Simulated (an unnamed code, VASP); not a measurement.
# AlAs in two plane-wave programs

One calculation is typed for both programs; each brings its own data sets. How far apart do they land? The cell is taken from a series of runs on this material, whose earlier steps may have relaxed, scaled, displaced or heated it; both programs get it as it stands.

Calculated with the unnamed code; plane waves, with VASP 6.6.1 beside it; LDA.

**1. Set-up**

The structure is tetragonal, space group I-4m2 (No. 119). The conventional cell has a = 3.967 Å, b = 3.967 Å, c = 5.685 Å, α = 90.00°, β = 90.00°, γ = 90.00°. Nearest to Al lie 4 As at 2.44 Å. Nearest to As lie 4 Al at 2.44 Å. Farther neighbours are not listed.

**2. VASP: zone-centre phonons, LDA**

Second derivatives magnify differences that forces hide, and they need a tight electronic threshold.

Lines of VASP's logs that name or quote its potential files are left out.

File INCAR:

```
SYSTEM = AlAs
PREC = Accurate
ENCUT = 500
EDIFF = 1E-08
NELM = 120
ISMEAR = 0
SIGMA = 0.01
LREAL = .FALSE.
ALGO = Normal
GGA = PW92
NBANDS = 10
LORBIT = 11
LWAVE = .FALSE.
LCHARG = .FALSE.
ISIF = 2
IBRION = 8
LEPSILON = .TRUE.
LASPH = .TRUE.
GGA_COMPAT = .FALSE.
EFERMI = MIDGAP
KPAR = 2
```

File POSCAR:

```
AlAs
1.0
    0.0000000000      2.8051899356      2.8425810797
    2.8051899356      0.0000000000      2.8425810797
    2.8051899356      2.8051899356      0.0000000000
Al As
1 1
Direct
    0.0000000000      0.0000000000      0.0000000000
    0.7500000000      0.7500000000      0.7500000000
```

File KPOINTS:

```
Automatic mesh
0
Gamma
12 12 12
0 0 0
```

Potentials, in the order of the species: Al and As (LDA family, release 64).

On the command line:

```
mpirun -np 2 vasp_std
```

Numbers of over 12 decimals in the logs are rounded to 6 here.

Log:

```text
[banner, memory and clock lines left out]
running    2 mpi-ranks, on    1 nodes
 distrk:  each k-point on    1 cores,    2 groups
 distr:  one band on    1 cores,    1 groups

 POSCAR found type information on POSCAR AlAs
 POSCAR found :  2 types and       2 ions
|                                                                             |
|               ----> ADVICE to this user running VASP <----                  |
|                                                                             |
|     You enforced a specific xc type in the INCAR file but a different       |
|     [... a line on the potential file left out ...]
|     I HOPE YOU KNOW WHAT YOU ARE DOING!                                     |
|                                                                             |

 LDA part: xc-table for (Slater(with rela. corr.)+PW92), standard interpolation
 POSCAR, INCAR and KPOINTS ok, starting setup
 FFT: planning ... GRIDC
 FFT: planning ... GRID_SOFT
 FFT: planning ... GRID
 WAVECAR not read
 entering main loop
       N       E                     dE             d eps       ncg     rms          rms(c)
DAV:   1     0.126534402749E+02    0.12653E+02   -0.29973E+03  3284   0.586E+02
DAV:   2    -0.990947518953E+01   -0.22563E+02   -0.21454E+02  4274   0.887E+01
DAV:   3    -0.108254775187E+02   -0.91600E+00   -0.91480E+00  4070   0.189E+01
DAV:   4    -0.108314656206E+02   -0.59881E-02   -0.59877E-02  3864   0.180E+00
DAV:   5    -0.108315386251E+02   -0.73005E-04   -0.73004E-04  3852   0.192E-01    0.340E+00
DAV:   6    -0.105710274336E+02    0.26051E+00   -0.43099E-01  3474   0.254E+00    0.192E+00
DAV:   7    -0.105131629151E+02    0.57865E-01   -0.19451E-01  3892   0.180E+00    0.669E-01
DAV:   8    -0.105095906776E+02    0.35722E-02   -0.13714E-02  3502   0.575E-01    0.915E-02
DAV:   9    -0.105095497580E+02    0.40920E-04   -0.75859E-04  3630   0.150E-01    0.416E-02
DAV:  10    -0.105095613028E+02   -0.11545E-04   -0.35957E-05  3622   0.328E-02    0.109E-02
DAV:  11    -0.105095625521E+02   -0.12493E-05   -0.25901E-06  3906   0.951E-03    0.625E-03
DAV:  12    -0.105095622035E+02    0.34861E-06   -0.15574E-06  3520   0.508E-03    0.129E-03
DAV:  13    -0.105095622064E+02   -0.29509E-08   -0.42685E-08  3790   0.138E-03
   1 F= -.10509562E+02 E0= -.10509562E+02  d E =0.000000E+00
 Linear response reoptimize wavefunctions to high precision
DAV:   1    -0.105095622048E+02    0.16148E-08   -0.49540E-09  3540   0.327E-04
DAV:   2    -0.105095622048E+02   -0.24443E-10   -0.85211E-11  1808   0.679E-05
 Linear response G [H, r] |phi>, progress :
  Direction:   1
       N       E                     dE             d eps       ncg     rms
RMM:   1    -0.424944449935E+02   -0.42494E+02    0.47221E+01  8400   0.442E+01
RMM:   2    -0.342405799002E+02    0.82539E+01   -0.35070E+00  5368   0.113E+01
RMM:   3    -0.342459206769E+02   -0.53408E-02   -0.67179E-02  5430   0.153E+00
RMM:   4    -0.342458930469E+02    0.27630E-04   -0.17200E-03  5790   0.235E-01
RMM:   5    -0.342458565523E+02    0.36495E-04   -0.91227E-05  5755   0.401E-02
RMM:   6    -0.342458526204E+02    0.39319E-05   -0.98352E-06  5989   0.795E-03
RMM:   7    -0.342458521124E+02    0.50801E-06   -0.27515E-06  5961   0.178E-03
RMM:   8    -0.342458520477E+02    0.64698E-07   -0.32971E-07  6033   0.601E-04
RMM:   9    -0.342458520546E+02   -0.68530E-08    0.16309E-06  4918   0.359E-04
RMM:  10    -0.342458521426E+02   -0.88035E-07    0.15421E-05  4019   0.318E-04
RMM:  11    -0.342458521281E+02    0.14483E-07   -0.12824E-05  3446   0.314E-04
RMM:  12    -0.342458521106E+02    0.17535E-07   -0.43621E-06  3013   0.313E-04
RMM:  13    -0.342458521078E+02    0.27850E-08   -0.34538E-06  2458   0.312E-04
 Linear response G [H, r] |phi>, progress :
  Direction:   2
       N       E                     dE             d eps       ncg     rms
RMM:   1    -0.355702488713E+02   -0.35570E+02    0.82809E+01  8214   0.423E+01
RMM:   2    -0.301639652448E+02    0.54063E+01   -0.27873E+00  5338   0.102E+01
RMM:   3    -0.301743396832E+02   -0.10374E-01   -0.56702E-02  5459   0.139E+00
RMM:   4    -0.301743781709E+02   -0.38488E-04   -0.14094E-03  5813   0.217E-01
RMM:   5    -0.301743586894E+02    0.19481E-04   -0.72403E-05  5779   0.375E-02
RMM:   6    -0.301743558769E+02    0.28125E-05   -0.51639E-06  6004   0.753E-03
RMM:   7    -0.301743555903E+02    0.28658E-06   -0.73299E-07  5998   0.168E-03
RMM:   8    -0.301743555325E+02    0.57792E-07   -0.52224E-07  5978   0.554E-04
RMM:   9    -0.301743554730E+02    0.59510E-07    0.83441E-07  4886   0.317E-04
RMM:  10    -0.301743554837E+02   -0.10741E-07    0.37026E-06  4024   0.278E-04
RMM:  11    -0.301743554898E+02   -0.61104E-08    0.26178E-06  3447   0.275E-04
RMM:  12    -0.301743554856E+02    0.42826E-08    0.26421E-06  2942   0.274E-04
RMM:  13    -0.301743555021E+02   -0.16498E-07   -0.17934E-06  2384   0.273E-04
[...]
Linear response to external field (no local field effect), progress :
  Direction:   3
       N       E                     dE             d eps       ncg     rms          rms(c)
RMM:   1    -0.112733962667E+01   -0.11273E+01   -0.48320E+00  7380   0.319E+00
RMM:   2    -0.115112701909E+01   -0.23787E-01   -0.12300E-02  5299   0.574E-01
RMM:   3    -0.115122107946E+01   -0.94060E-04   -0.15364E-04  5351   0.662E-02
[...]
dielectric tensor                  component  2 :     1.800     9.483     0.144
 Linear response to external field, progress :
  Direction:   3
       N       E                     dE             d eps       ncg     rms          rms(c)
RMM:   1    -0.112734291999E+01   -0.11273E+01   -0.48321E+00 12737   0.319E+00
RMM:   2    -0.115112700264E+01   -0.23784E-01   -0.12301E-02  9126   0.574E-01    0.147E+00
RMM:   3    -0.109562429160E+01    0.55503E-01   -0.37036E-02  9124   0.837E-01    0.809E-01
RMM:   4    -0.112551268156E+01   -0.29888E-01   -0.36570E-02  9143   0.871E-01    0.145E-01
RMM:   5    -0.113757173167E+01   -0.12059E-01   -0.10516E-03  9291   0.194E-01    0.188E-02
RMM:   6    -0.113812983276E+01   -0.55810E-03   -0.29306E-05  9546   0.312E-02    0.111E-02
RMM:   7    -0.113848417133E+01   -0.35434E-03   -0.18644E-06  9470   0.852E-03    0.803E-04
RMM:   8    -0.113848307350E+01    0.10978E-05   -0.24776E-08  9965   0.101E-03    0.418E-04
RMM:   9    -0.113848522779E+01   -0.21543E-05    0.22371E-08  9790   0.324E-04    0.360E-05
RMM:  10    -0.113848584180E+01   -0.61401E-06    0.88108E-08  7838   0.605E-05    0.118E-05
RMM:  11    -0.113848551322E+01    0.32859E-06    0.18942E-07  5575   0.477E-05    0.240E-06
 change of polarisation eV/A/(eV/A) component  3 :     0.765     0.190     2.115
 dielectric tensor                  component  3 :     3.095     0.767     9.555
 Linear response DOF=           4
 Linear response progress:
  Degree of freedom:   1/  4
       N       E                     dE             d eps       ncg     rms          rms(c)
RMM:   1    -0.707437477834E-02   -0.70744E-02    0.30974E-04 22751   0.539E-01
RMM:   2    -0.591047544770E-02    0.11639E-02   -0.49046E-04 14739   0.134E-01    0.493E-02
RMM:   3    -0.584897405083E-02    0.61501E-04   -0.19060E-05 15803   0.244E-02    0.300E-02
RMM:   4    -0.581443680861E-02    0.34537E-04   -0.10831E-05 15478   0.203E-02    0.215E-03
RMM:   5    -0.580695347782E-02    0.74833E-05   -0.37370E-07 16323   0.284E-03    0.674E-04
RMM:   6    -0.580419897767E-02    0.27545E-05   -0.23777E-08 16254   0.841E-04    0.221E-04
RMM:   7    -0.580381175633E-02    0.38722E-06   -0.15208E-08 16455   0.217E-04    0.407E-05
RMM:   8    -0.580379244748E-02    0.19309E-07   -0.68084E-09 16636   0.402E-05    0.169E-05
RMM:   9    -0.580379703348E-02   -0.45860E-08   -0.47249E-09 16867   0.197E-05    0.247E-06
 first order change of Fermi-energy  -0.34548E-05
 force on displaced ion       1 direction 1 :  -9.386  -0.000  -0.000
 Born effective charge ion    1 direction 1 :   2.106   0.000   0.000
 Linear response progress:
  Degree of freedom:   2/  4
       N       E                     dE             d eps       ncg     rms          rms(c)
RMM:   1    -0.704125637737E-02   -0.70413E-02    0.13658E-03 13024   0.542E-01
RMM:   2    -0.596285067689E-02    0.10784E-02   -0.47036E-04  8697   0.133E-01    0.497E-02
RMM:   3    -0.590586051447E-02    0.56990E-04   -0.13274E-05  9258   0.246E-02    0.301E-02
RMM:   4    -0.587747116931E-02    0.28389E-04   -0.94314E-06  9058   0.204E-02    0.231E-03
RMM:   5    -0.586998374321E-02    0.74874E-05   -0.29251E-07  9515   0.300E-03    0.662E-04
RMM:   6    -0.586735200435E-02    0.26317E-05   -0.24758E-08  9487   0.838E-04    0.230E-04
RMM:   7    -0.586692262247E-02    0.42938E-06   -0.15354E-09  9571   0.230E-04    0.430E-05
RMM:   8    -0.586688463905E-02    0.37983E-07   -0.27533E-10  9702   0.441E-05    0.173E-05
RMM:   9    -0.586689361178E-02   -0.89727E-08   -0.29453E-10  9837   0.202E-05    0.250E-06
 first order change of Fermi-energy   0.13821E+01
 force on displaced ion       1 direction 3 :   0.000   0.000  -9.467
 Born effective charge ion    1 direction 3 :   0.000   0.000   2.166
 Linear response progress:
  Degree of freedom:   3/  4
       N       E                     dE             d eps       ncg     rms          rms(c)
RMM:   1    -0.460717315280E-01   -0.46072E-01    0.84583E-02 22071   0.118E+00
RMM:   2    -0.461325838437E-01   -0.60852E-04   -0.89634E-04 15187   0.200E-01    0.877E-02
RMM:   3    -0.462798378240E-01   -0.14725E-03   -0.74060E-05 15695   0.438E-02    0.496E-02
RMM:   4    -0.466500372335E-01   -0.37020E-03   -0.61783E-05 15470   0.387E-02    0.633E-03
RMM:   5    -0.466435505578E-01    0.64867E-05   -0.18046E-06 16175   0.763E-03    0.217E-03
RMM:   6    -0.466385826318E-01    0.49679E-05   -0.42506E-08 16661   0.110E-03    0.127E-03
RMM:   7    -0.466355803904E-01    0.30022E-05   -0.93451E-09 16502   0.364E-04    0.186E-04
RMM:   8    -0.466354236466E-01    0.15674E-06   -0.54973E-09 16931   0.880E-05    0.189E-05
RMM:   9    -0.466354616670E-01   -0.38020E-07   -0.47718E-09 17075   0.288E-05    0.301E-06
RMM:  10    -0.466354717204E-01   -0.10053E-07   -0.42795E-09 17516   0.159E-05    0.210E-06
RMM:  11    -0.466354715840E-01    0.13639E-09   -0.86066E-10 14678   0.137E-05    0.476E-07
 first order change of Fermi-energy   0.36074E-04
 force on displaced ion       2 direction 1 :  -9.387  -0.000   0.000
 Born effective charge ion    2 direction 1 :  -2.113   0.000   0.000
 Linear response progress:
  Degree of freedom:   4/  4
       N       E                     dE             d eps       ncg     rms          rms(c)
RMM:   1    -0.461096253133E-01   -0.46110E-01    0.85973E-02 12794   0.118E+00
RMM:   2    -0.462109675069E-01   -0.10134E-03   -0.89882E-04  8946   0.200E-01    0.890E-02
RMM:   3    -0.463600763538E-01   -0.14911E-03   -0.77901E-05  9184   0.447E-02    0.502E-02
RMM:   4    -0.467367788521E-01   -0.37670E-03   -0.65877E-05  9033   0.396E-02    0.648E-03
RMM:   5    -0.467301949131E-01    0.65839E-05   -0.19475E-06  9438   0.793E-03    0.222E-03
RMM:   6    -0.467251911494E-01    0.50038E-05   -0.28754E-08  9671   0.113E-03    0.130E-03
RMM:   7    -0.467222167209E-01    0.29744E-05   -0.23517E-09  9609   0.369E-04    0.189E-04
RMM:   8    -0.467220963660E-01    0.12035E-06    0.11221E-09  9874   0.881E-05    0.174E-05
RMM:   9    -0.467221179135E-01   -0.21547E-07    0.13430E-09  9942   0.290E-05    0.318E-06
RMM:  10    -0.467221289386E-01   -0.11025E-07    0.36636E-10 10182   0.153E-05    0.232E-06
RMM:  11    -0.467221288853E-01    0.53270E-10    0.35656E-09  8793   0.130E-05    0.516E-07
 first order change of Fermi-energy  -0.13815E+01
 force on displaced ion       2 direction 3 :   0.000   0.000  -9.468
 Born effective charge ion    2 direction 3 :   0.000   0.000  -2.172
 Born effective charges drift removed
 Linear response finished
```

From OUTCAR (step 2):

```text
ion  position               nearest neighbor table
   1  0.000  0.000  0.000-   2 2.44   2 2.44   2 2.44   2 2.44
   2  0.750  0.750  0.750-   1 2.44   1 2.44   1 2.44   1 2.44

  LATTYP: Found a body centered tetragonal cell.
 ALAT       =     3.9671376520
 C/A-ratio  =     1.4330640018

 Subroutine GETGRP returns: Found  8 space group operations
 (whereof  8 operations were pure point group operations)

The static configuration has the point symmetry D_2d.

 Found    163 irreducible k-points:

   k-points           NKPTS =    163   k-points in BZ     NKDIM =    163   number of bands    NBANDS=     10

   dimension x,y,z NGX =    30 NGY =   30 NGZ =   30
   dimension x,y,z NGXF=    60 NGYF=   60 NGZF=   60

   ENCUT  =  500.0 eV  36.75 Ry    6.06 a.u.   7.28  7.28  7.23*2*pi/ulx,y,z

   NELECT =       8.0000    total number of electrons

 k-points in reciprocal lattice and weights: Automatic mesh
   0.00000000  0.00000000  0.00000000       0.001
   0.08333333  0.00000000  0.00000000       0.005
   0.16666667  0.00000000  0.00000000       0.005
   0.25000000  0.00000000  0.00000000       0.005
   0.33333333  0.00000000  0.00000000       0.005
   0.41666667  0.00000000  0.00000000       0.005
   0.50000000  0.00000000  0.00000000       0.002
   0.08333333  0.08333333  0.00000000       0.001
   0.16666667  0.08333333  0.00000000       0.005
[...]
-0.33333333  0.16666667  0.50000000       0.002
  -0.25000000  0.25000000  0.50000000       0.001

 average (electrostatic) potential at core
       1 -74.2536       2 -52.8894

  Total        0.0876631      0.0876631     -0.1228572      0.0000000     -0.0000000     -0.0000000
  in kB        3.1394978      3.1394978     -4.3999116      0.0000000     -0.0000000     -0.0000000
  external PRESSURE =       0.6263613 kB  Pullay stress =       0.0000000 kB

  energy-cutoff  :      500.00
  volume of cell :       44.74
      direct lattice vectors                 reciprocal lattice vectors
     0.000000000  2.805189936  2.842581080    -0.178241050  0.178241050  0.175896478
     2.805189936  0.000000000  2.842581080     0.178241050 -0.178241050  0.175896478
     2.805189936  2.805189936  0.000000000     0.178241050  0.178241050 -0.175896478

 POSITION                                       TOTAL-FORCE (eV/Angst)
 -----------------------------------------------------------------------------------
      0.00000      0.00000      0.00000         0.000000      0.000000      0.000000
      4.20778      4.20778      4.26387        -0.000000     -0.000000     -0.000000
 -----------------------------------------------------------------------------------
    total drift:                               -0.000000     -0.000000      0.000000

 MACROSCOPIC STATIC DIELECTRIC TENSOR (including local field effects in DFT)
 ------------------------------------------------------
           9.482576     0.000000     0.000000
           0.000000     9.482576    -0.000000
          -0.000000    -0.000000     9.554809
 ------------------------------------------------------

 PIEZOELECTRIC TENSOR (including local field effects)  for field in x, y, z        (C/m^2)
          XX          YY          ZZ          XY          YZ          ZX
  --------------------------------------------------------------------------------
  x     0.00000     0.00000     0.00000     0.00000     0.66222     0.00000
  y    -0.00000     0.00000     0.00000     0.00000     0.00000     0.66222
  z     0.00000     0.00000     0.00000     0.65446     0.00000     0.00000

 BORN EFFECTIVE CHARGES (including local field effects) (in |e|, cummulative output)
 ---------------------------------------------------------------------------------
 ion    1
    1     2.11038     0.00000     0.00000
    2     0.00000     2.11038     0.00000
    3     0.00000     0.00000     2.16872
 ion    2
    1    -2.11038     0.00000    -0.00000
    2     0.00000    -2.11038     0.00000
    3     0.00000     0.00000    -2.16872

 Eigenvectors and eigenvalues of the dynamical matrix
 ----------------------------------------------------

   1 f  =   10.799866 THz    67.857557 2PiTHz  360.244741 cm-1    44.664635 meV
             X         Y         Z           dx          dy          dz
      0.000000  0.000000  0.000000     0.000000    0.000000    0.857444
      4.207785  4.207785  4.263872     0.000000    0.000000   -0.514577

   2 f  =   10.753605 THz    67.566892 2PiTHz  358.701649 cm-1    44.473316 meV
             X         Y         Z           dx          dy          dz
      0.000000  0.000000  0.000000    -0.296998   -0.804356   -0.000000
      4.207785  4.207785  4.263872     0.178244    0.482735    0.000000

   3 f  =   10.753605 THz    67.566892 2PiTHz  358.701649 cm-1    44.473316 meV
             X         Y         Z           dx          dy          dz
      0.000000  0.000000  0.000000    -0.804356    0.296998    0.000000
      4.207785  4.207785  4.263872     0.482735   -0.178244   -0.000000

   4 f/i=    0.000217 THz     0.001366 2PiTHz    0.007254 cm-1     0.000899 meV
             X         Y         Z           dx          dy          dz
      0.000000  0.000000  0.000000     0.000000    0.000000    0.514577
      4.207785  4.207785  4.263872     0.000000    0.000000    0.857444

   5 f/i=    0.000398 THz     0.002503 2PiTHz    0.013286 cm-1     0.001647 meV
             X         Y         Z           dx          dy          dz
      0.000000  0.000000  0.000000    -0.311220   -0.409812    0.000000
      4.207785  4.207785  4.263872    -0.518569   -0.682848    0.000000

   6 f/i=    0.000398 THz     0.002503 2PiTHz    0.013286 cm-1     0.001647 meV
             X         Y         Z           dx          dy          dz
      0.000000  0.000000  0.000000    -0.409812    0.311220   -0.000000
      4.207785  4.207785  4.263872    -0.682848    0.518569   -0.000000

 MACROSCOPIC STATIC DIELECTRIC TENSOR IONIC CONTRIBUTION
 ------------------------------------------------------
           1.919180    -0.000000     0.000000
          -0.000000     1.919180    -0.000000
           0.000000    -0.000000     2.009458
 ------------------------------------------------------

 ELASTIC MODULI CONTR FROM IONIC RELAXATION (kBar)
 Direction    XX          YY          ZZ          XY          YZ          ZX
 --------------------------------------------------------------------------------
 XX           0.0000      0.0000      0.0000      0.0000      0.0000      0.0000
 YY           0.0000      0.0000      0.0000      0.0000      0.0000      0.0000
 ZZ           0.0000      0.0000      0.0000      0.0000      0.0000      0.0000
 XY           0.0000      0.0000      0.0000   -237.7946      0.0000      0.0000
 YZ           0.0000      0.0000      0.0000      0.0000   -246.0231      0.0000
 ZX           0.0000      0.0000      0.0000      0.0000      0.0000   -231.9902
 --------------------------------------------------------------------------------

 PIEZOELECTRIC TENSOR IONIC CONTR  for field in x, y, z        (C/m^2)
          XX          YY          ZZ          XY          YZ          ZX
  --------------------------------------------------------------------------------
  x     0.00000     0.00000     0.00000    -0.00000    -0.64657     0.00000
  y     0.00000     0.00000     0.00000     0.00000     0.00000    -0.62786
  z     0.00000     0.00000     0.00000    -0.65045     0.00000     0.00000
```

(Part 1 of 2 ends here.)

[Lines on the potential files, build, host, timing and source positions are cut from VASP's logs without a mark.]

[Logs are printed without paths, hosts, clocks, repeated set-up lines and the standing remarks that a program may print on its own settings, such as how far it seeks lower states.]

[Hosts, paths, dates, database ids (printed as entryN), source tags and the programs' standing remarks are cut or masked in the printed files.]

[VASP runs that did not converge can be left out without a line of their own.]
